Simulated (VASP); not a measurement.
## GW-BSE spectrum of GaSe

Aim: the optical spectrum of GaSe with the electron-hole interaction. The cell has space group P6_3/mmc. The start is a cell from a database of measured crystal structures.

Program: VASP 6.6.1. Level of theory: PBE; plane waves and PAW (Ga_d_GW, Se_GW), in the first sound run; inputs show where later runs differ. Results are calculated unless marked as measured.

The database entry behind the starting cell differs from later determinations by our own check (a about 0.4 % short), so it need not match the best structure at ambient conditions.

### Step 1. The starting structure

Symmetry: P6_3/mmc, No. 194, hexagonal system. The conventional cell has a = 3.742 Å, b = 3.742 Å, c = 15.919 Å, α = 90.00°, β = 90.00°, γ = 120.00°. Nearest to Ga lie 1 Ga at 2.32 Å and 3 Se at 2.48 Å. Se has 3 Ga at 2.48 Å nearest. Farther neighbours and most contacts between anions are not listed.

As a file:

```cif
data_structure
_symmetry_space_group_name_H-M 'P6_3/mmc'
_symmetry_Int_Tables_number 194
_cell_length_a 3.7420
_cell_length_b 3.7420
_cell_length_c 15.9190
_cell_angle_alpha 90.000
_cell_angle_beta 90.000
_cell_angle_gamma 120.000
_cell_volume 193.04
loop_
_atom_site_label
_atom_site_type_symbol
_atom_site_symmetry_multiplicity
_atom_site_Wyckoff_symbol
_atom_site_fract_x
_atom_site_fract_y
_atom_site_fract_z
_atom_site_occupancy
Ga1 Ga 4 f 0.33333 0.66667 0.17700 1
Se1 Se 4 f 0.33333 0.66667 0.60000 1
```

### Step 2. Ground state

The orbitals come from a self-consistent PBE run with a tight EDIFF and a narrow smearing. KPOINTS_OPT adds the bands along a path, which shows whether the mesh holds the band edges.

INCAR reads:

```
SYSTEM = GaSe
PREC = Accurate
ENCUT = 430
EDIFF = 1E-08
NELM = 100
ISMEAR = 0
SIGMA = 0.01
LREAL = .FALSE.
ALGO = Normal
GGA = PE
NBANDS = 47
LORBIT = 11
LWAVE = .TRUE.
LCHARG = .FALSE.
KPAR = 4
```

POSCAR reads:

```
GaSe
1.0
    3.7420000000      0.0000000000      0.0000000000
   -1.8710000000      3.2406670610      0.0000000000
    0.0000000000      0.0000000000     15.9190000000
Ga Se
4 4
Direct
    0.3333333333      0.6666666667      0.1770000000
    0.6666666667      0.3333333333      0.6770000000
    0.3333333333      0.6666666667      0.3230000000
    0.6666666667      0.3333333333      0.8230000000
    0.3333333333      0.6666666667      0.6000000000
    0.6666666667      0.3333333333      0.1000000000
    0.3333333333      0.6666666667      0.9000000000
    0.6666666667      0.3333333333      0.4000000000
```

KPOINTS reads:

```
Automatic mesh
0
Gamma
6 6 1
0 0 0
```

KPOINTS_OPT reads:

```
Line mode
8
Line-mode
Reciprocal
  0.00000000   0.00000000   0.00000000 GAMMA
  0.50000000   0.00000000   0.00000000 M

  0.50000000   0.00000000   0.00000000 M
  0.33333333   0.33333333   0.00000000 K

  0.33333333   0.33333333   0.00000000 K
  0.00000000   0.00000000   0.00000000 GAMMA

  0.00000000   0.00000000   0.00000000 GAMMA
  0.00000000   0.00000000   0.50000000 A

  0.00000000   0.00000000   0.50000000 A
  0.50000000   0.00000000   0.50000000 L

  0.50000000   0.00000000   0.50000000 L
  0.33333333   0.33333333   0.50000000 H

  0.33333333   0.33333333   0.50000000 H
  0.00000000   0.00000000   0.50000000 A

  0.50000000   0.00000000   0.50000000 L
  0.50000000   0.00000000   0.00000000 M

  0.33333333   0.33333333   0.00000000 K
  0.33333333   0.33333333   0.50000000 H
```

The projector-augmented-wave data sets are Ga_d_GW and Se_GW (PBE family, release 64).

Command:

```bash
$ mpirun -np 8 vasp_std
```

Output:

```text
[banner, memory and clock lines left out]
running    8 mpi-ranks, on    1 nodes
 distrk:  each k-point on    2 cores,    4 groups
 distr:  one band on    1 cores,    2 groups

 POSCAR found type information on POSCAR GaSe
 POSCAR found :  2 types and       8 ions
|                                                                             |
|           W    W    AA    RRRRR   N    N  II  N    N   GGGG   !!!           |
|           W    W   A  A   R    R  NN   N  II  NN   N  G    G  !!!           |
|           W    W  A    A  R    R  N N  N  II  N N  N  G       !!!           |
|           W WW W  AAAAAA  RRRRR   N  N N  II  N  N N  G  GGG   !            |
|           WW  WW  A    A  R   R   N   NN  II  N   NN  G    G                |
|           W    W  A    A  R    R  N    N  II  N    N   GGGG   !!!           |
|                                                                             |
|     For optimal performance we recommend to set                             |
|       NCORE = 2 up to number-of-cores-per-socket                            |
|     NCORE specifies how many cores store one orbital (NPAR=cpu/NCORE).      |
|     This setting can greatly improve the performance of VASP for DFT.       |
|     The default, NCORE=1 might be grossly inefficient on modern             |
|     multi-core architectures or massively parallel machines. Do your        |
|     Unfortunately you need to use the default for GW and RPA                |
|     calculations (for HF NCORE is supported but not extensively tested      |
|     yet).                                                                   |
|                                                                             |

 LDA part: xc-table for (Slater+PW92), standard interpolation
|                                                                             |
|           W    W    AA    RRRRR   N    N  II  N    N   GGGG   !!!           |
|           W    W   A  A   R    R  NN   N  II  NN   N  G    G  !!!           |
|           W    W  A    A  R    R  N N  N  II  N N  N  G       !!!           |
|           W WW W  AAAAAA  RRRRR   N  N N  II  N  N N  G  GGG   !            |
|           WW  WW  A    A  R   R   N   NN  II  N   NN  G    G                |
|           W    W  A    A  R    R  N    N  II  N    N   GGGG   !!!           |
|                                                                             |
|     The number of bands has been changed from the values supplied in        |
|     The orbitals not found in the WAVECAR file will be initialized with     |
|     random numbers, which is usually adequate. For correlated               |
|     calculations, however, you should redo the groundstate calculation.     |
|     I found NBANDS = 47. Now, NBANDS = 48.                                  |
|                                                                             |

 POSCAR, INCAR and KPOINTS ok, starting setup
 FFT: planning ... GRIDC
 FFT: planning ... GRID_SOFT
 FFT: planning ... GRID
 WAVECAR not read
 entering main loop
       N       E                     dE             d eps       ncg     rms          rms(c)
DAV:   1     0.796615371085E+03    0.79662E+03   -0.33151E+04   672   0.169E+03
DAV:   2     0.831237902727E+02   -0.71349E+03   -0.69321E+03   752   0.485E+02
DAV:   3    -0.226358245176E+02   -0.10576E+03   -0.10186E+03   864   0.219E+02
DAV:   4    -0.303033095301E+02   -0.76675E+01   -0.76317E+01  1032   0.564E+01
DAV:   5    -0.304950323853E+02   -0.19172E+00   -0.19159E+00   920   0.938E+00    0.802E+00
DAV:   6    -0.300272857809E+02    0.46775E+00   -0.81168E-01  1064   0.153E+01    0.466E+00
DAV:   7    -0.299522839727E+02    0.75002E-01   -0.59043E-01   848   0.353E+00    0.954E-01
DAV:   8    -0.299555368447E+02   -0.32529E-02   -0.43814E-02   976   0.168E+00    0.243E-01
DAV:   9    -0.299552698199E+02    0.26702E-03   -0.11522E-02   888   0.938E-01    0.718E-02
DAV:  10    -0.299556009286E+02   -0.33111E-03   -0.17889E-03   960   0.469E-01    0.286E-02
DAV:  11    -0.299556451162E+02   -0.44188E-04   -0.19778E-04   944   0.206E-01    0.163E-02
DAV:  12    -0.299556833986E+02   -0.38282E-04   -0.67196E-05   856   0.421E-02    0.460E-03
DAV:  13    -0.299556863055E+02   -0.29068E-05   -0.62821E-06   920   0.164E-02    0.196E-03
DAV:  14    -0.299556868530E+02   -0.54750E-06   -0.14507E-06   864   0.744E-03    0.835E-04
DAV:  15    -0.299556867896E+02    0.63423E-07   -0.33931E-07   912   0.743E-03    0.279E-04
DAV:  16    -0.299556868593E+02   -0.69791E-07   -0.23552E-08   616   0.109E-03    0.767E-05
DAV:  17    -0.299556868651E+02   -0.57789E-08   -0.31487E-09   464   0.440E-04
   1 F= -.29955687E+02 E0= -.29955687E+02  d E =-.200421E-11
 Start KPOINTS_OPT (optional k-point list driver)
k-point batch [1-7\72]
       N       E                     dE             ncg
DAV:   1     0.217858957985E+04   -0.36682E+04      688
DAV:   2    -0.289258831833E+04   -0.50712E+04      760
DAV:   3    -0.369439966724E+04   -0.80181E+03      856
DAV:   4    -0.375156411474E+04   -0.57164E+02      960
DAV:   5    -0.375360911646E+04   -0.20450E+01      952
DAV:   6    -0.375368749124E+04   -0.78375E-01      944
DAV:   7    -0.375369077817E+04   -0.32869E-02      992
DAV:   8    -0.375369087484E+04   -0.96675E-04      960
DAV:   9    -0.375369087788E+04   -0.30311E-05     1016
DAV:  10    -0.375369087798E+04   -0.99591E-07      800
DAV:  11    -0.375369087798E+04   -0.42360E-08      608
[...]
k-point batch [71-72\72]
       N       E                     dE             ncg
DAV:   1     0.127243939483E+05   -0.43982E+04      192
DAV:   2     0.113186991393E+05   -0.14057E+04      216
DAV:   3     0.111181444456E+05   -0.20055E+03      232
DAV:   4     0.111026538509E+05   -0.15491E+02      288
DAV:   5     0.111022945450E+05   -0.35931E+00      264
DAV:   6     0.111022834998E+05   -0.11045E-01      272
DAV:   7     0.111022830179E+05   -0.48190E-03      272
DAV:   8     0.111022830072E+05   -0.10622E-04      296
DAV:   9     0.111022830069E+05   -0.31008E-06      272
DAV:  10     0.111022830069E+05   -0.47276E-08      200
 writing wavefunctions
```

The job ended after 2.5 min (8 MPI ranks of AMD EPYC 7R43, shared host; peak memory 1.8 GiB; 20 min of CPU time).

The logs omit lines about the potential files and the build; timing stands in the text.

OUTCAR, selected parts (step 2):

```text
ion  position               nearest neighbor table
   1  0.333  0.667  0.177-   3 2.32   6 2.48   6 2.48   6 2.48
   2  0.667  0.333  0.677-   4 2.32   5 2.48   5 2.48   5 2.48
   3  0.333  0.667  0.323-   1 2.32   8 2.48   8 2.48   8 2.48
   4  0.667  0.333  0.823-   2 2.32   7 2.48   7 2.48   7 2.48
   5  0.333  0.667  0.600-   2 2.48   2 2.48   2 2.48
   6  0.667  0.333  0.100-   1 2.48   1 2.48   1 2.48
   7  0.333  0.667  0.900-   4 2.48   4 2.48   4 2.48
   8  0.667  0.333  0.400-   3 2.48   3 2.48   3 2.48

  LATTYP: Found a hexagonal cell.
 ALAT       =     3.7420000000
 C/A-ratio  =     4.2541421700

 Subroutine GETGRP returns: Found 24 space group operations
 (whereof 12 operations were pure point group operations)

The static configuration has the point symmetry D_3d.
 The point group associated with its full space group is D_6h.

 Found      7 irreducible k-points:

   k-points           NKPTS =      7   k-points in BZ     NKDIM =      7   number of bands    NBANDS=     48

   dimension x,y,z NGX =    28 NGY =   28 NGZ =  108
   dimension x,y,z NGXF=    56 NGYF=   56 NGZF=  216

   ENCUT  =  430.0 eV  31.60 Ry    5.62 a.u.   6.33  6.33 26.92*2*pi/ulx,y,z

   NELECT =      76.0000    total number of electrons

 k-points in reciprocal lattice and weights: Automatic mesh
   0.00000000  0.00000000  0.00000000       0.028
   0.16666667  0.00000000  0.00000000       0.167
   0.33333333  0.00000000  0.00000000       0.167
   0.50000000  0.00000000  0.00000000       0.083
   0.16666667  0.16666667  0.00000000       0.167
   0.33333333  0.16666667  0.00000000       0.333
   0.33333333  0.33333333  0.00000000       0.056

 average (electrostatic) potential at core
       1 -67.1246       2 -67.1246       3 -67.1246       4 -67.1246       5 -54.9573
       6 -54.9573       7 -54.9573       8 -54.9573

 E-fermi :   3.3800

 k-point     1 :       0.0000    0.0000    0.0000
  band No.  band energies     occupation
    ...
     34       2.2834      2.00000
     35       2.2834      2.00000
     36       2.4243      2.00000
     37       2.4243      2.00000
     38       3.3374      2.00000
     39       4.5215      0.00000
     40       5.5404      0.00000
     41       5.8170      0.00000
     42       5.8968      0.00000
     43       7.3208      0.00000
    ...

 k-point     2 :       0.1667    0.0000    0.0000
  band No.  band energies     occupation
    ...
     34       1.8623      2.00000
     35       1.8927      2.00000
     36       2.0754      2.00000
     37       2.1097      2.00000
     38       3.0257      2.00000
     39       5.8131      0.00000
     40       5.8756      0.00000
     41       6.1531      0.00000
     42       6.2201      0.00000
     43       7.4347      0.00000
    ...

 k-point     3 :       0.3333    0.0000    0.0000
  band No.  band energies     occupation
    ...
     34       1.2448      2.00000
     35       1.2823      2.00000
     36       1.4966      2.00000
     37       1.8372      2.00000
     38       1.9713      2.00000
     39       4.7397      0.00000
     40       5.2292      0.00000
     41       5.4576      0.00000
     42       5.7205      0.00000
     43       7.3837      0.00000
    ...

  Total        2.4762465      2.4762465      6.0412754      0.0000000     -0.0000000      0.0000000
  in kB       20.5518292     20.5518292     50.1401046      0.0000000     -0.0000000      0.0000000
  external PRESSURE =      30.4145877 kB  Pullay stress =       0.0000000 kB

  energy-cutoff  :      430.00
  volume of cell :      193.04
      direct lattice vectors                 reciprocal lattice vectors
     3.742000000  0.000000000  0.000000000     0.267236772  0.154289222  0.000000000
    -1.871000000  3.240667061  0.000000000     0.000000000  0.308578444  0.000000000
     0.000000000  0.000000000 15.919000000     0.000000000  0.000000000  0.062818016

 POSITION                                       TOTAL-FORCE (eV/Angst)
 -----------------------------------------------------------------------------------
     -0.00000      2.16044      2.81766         0.000000     -0.000000     -1.245373
      1.87100      1.08022     10.77716        -0.000000     -0.000000     -1.245373
     -0.00000      2.16044      5.14184         0.000000      0.000000      1.245373
      1.87100      1.08022     13.10134        -0.000000      0.000000      1.245373
     -0.00000      2.16044      9.55140        -0.000000      0.000000      0.242951
      1.87100      1.08022      1.59190         0.000000      0.000000      0.242951
     -0.00000      2.16044     14.32710        -0.000000      0.000000     -0.242951
      1.87100      1.08022      6.36760         0.000000      0.000000     -0.242951
 -----------------------------------------------------------------------------------
    total drift:                                0.000000     -0.000000      0.000000

  FREE ENERGIE OF THE ION-ELECTRON SYSTEM (eV)
  ---------------------------------------------------
  free  energy   TOTEN  =       -29.9556868651 eV

  energy  without entropy=      -29.9556868651  energy(sigma->0) =      -29.95568687

 total charge
# of ion       s       p       d       tot
------------------------------------------
    1        0.897   0.764   9.947  11.608
    2        0.897   0.764   9.947  11.608
    3        0.897   0.764   9.947  11.608
    4        0.897   0.764   9.947  11.608
    5        1.463   2.311   0.030   3.804
    6        1.463   2.311   0.030   3.804
    7        1.463   2.311   0.030   3.804
    8        1.463   2.311   0.030   3.804
--------------------------------------------------
tot          9.440  12.298  39.910  61.648

[... 3 further parts left out ...]
```

Numbers from this step:

```
free energy (TOTEN)               : -29.96 eV
Fermi energy                      : 3.38 eV
pressure                          : 3.041 GPa
least gap on mesh and path        : 1.184 eV
least direct gap on mesh and path : 1.184 eV
```

The highest empty bands on the path are converged less tightly, to about 0.1 eV. Electronic bands along the path, in eV, zero at the valence-band top; v1 is the highest filled band, c1 the lowest empty one:

```csv
point,v4,v3,v2,v1,c1,c2,c3,c4
Γ,-1.05,-0.91,-0.91,0.00,1.18,2.20,2.48,2.56
0.43 of the way,-1.63,-1.44,-1.21,-0.56,2.11,2.59,2.62,2.67
M,-2.31,-2.14,-2.09,-1.92,1.24,1.29,1.91,2.08
0.43 of the way,-2.53,-2.52,-2.00,-1.92,1.88,1.93,2.04,2.74
K,-2.32,-2.32,-2.16,-2.16,1.34,1.94,2.84,2.84
0.57 of the way,-2.02,-1.87,-1.15,-0.71,2.58,2.92,2.95,3.06
Γ,-1.05,-0.91,-0.91,0.00,1.18,2.20,2.48,2.56
0.57 of the way,-1.00,-0.93,-0.93,-0.38,1.48,2.07,2.49,2.54
A,-0.96,-0.96,-0.87,-0.87,1.82,1.82,2.52,2.52
0.43 of the way,-1.50,-1.50,-0.78,-0.78,2.25,2.25,2.71,2.71
L,-2.21,-2.21,-2.17,-2.17,1.51,1.51,1.73,1.73
0.43 of the way,-2.35,-2.35,-2.06,-2.06,1.95,1.95,2.30,2.30
H,-2.71,-2.71,-1.91,-1.91,1.60,1.60,2.64,2.64
0.43 of the way,-2.50,-2.50,-1.21,-1.21,2.57,2.57,2.96,2.96
A,-0.96,-0.96,-0.87,-0.87,1.82,1.82,2.52,2.52
jump to L,-2.21,-2.21,-2.17,-2.17,1.51,1.51,1.73,1.73
0.43 of the way,-2.25,-2.24,-2.12,-2.02,1.31,1.48,1.75,1.95
M,-2.31,-2.14,-2.09,-1.92,1.24,1.29,1.91,2.08
jump to K,-2.32,-2.32,-2.16,-2.16,1.34,1.94,2.84,2.84
0.43 of the way,-2.49,-2.49,-2.02,-2.02,1.39,1.85,2.75,2.75
H,-2.71,-2.71,-1.91,-1.91,1.60,1.60,2.64,2.64
```

Of the projections kept (Ga, Se), the largest for each band there; the rest of the weight can lie on other orbitals:

```csv
point,v4,v3,v2,v1,c1,c2,c3,c4
Γ,Se 0.86,Se 0.86,Se 0.86,Se 0.70,Ga 0.51,Se 0.58,Ga 0.63,Ga 0.68
M,Se 0.79,Se 0.82,Se 0.78,Se 0.51,Ga 0.65,Se 0.52,Ga 0.50,Ga 0.57
K,Ga 0.56,Ga 0.56,Se 0.85,Se 0.85,Ga 0.58,Se 0.51,Ga 0.60,Ga 0.60
Γ,Se 0.86,Se 0.86,Se 0.86,Se 0.70,Ga 0.51,Se 0.58,Ga 0.63,Ga 0.68
A,Se 0.85,Se 0.85,Se 0.65,Se 0.65,Se 0.54,Se 0.54,Ga 0.64,Ga 0.64
L,Se 0.53,Se 0.53,Se 0.78,Se 0.78,Ga 0.57,Ga 0.57,Ga 0.55,Ga 0.55
```

The cell has a gap of 1.18 eV on mesh and path and a pressure of +3.0 GPa, which holds the misfit of the given cell and coordinates with this functional, and any error of cutoff, mesh and data sets. Spin-orbit coupling is left out, which can shift or reorder these edges. Forces of up to 1.2 eV/Å remain in these settings.

(Part 1 of 3 ends here.)

[Lines on the potential files, build, host, timing and source positions are cut from VASP's logs without a mark.]

[Logs are printed without paths, hosts, clocks, repeated set-up lines and the standing remarks that a program may print on its own settings, such as how far it seeks lower states.]

[Hosts, paths, dates, database ids (printed as entryN), source tags and the programs' standing remarks are cut or masked in the printed files.]

[Pressures printed for these runs are not shown converged in the cutoff: they can be off by several GPa and have the wrong sign.]

[In band tables of VASP the shares of atoms and orbitals are scaled to a sum of 1 inside the atoms' spheres.]
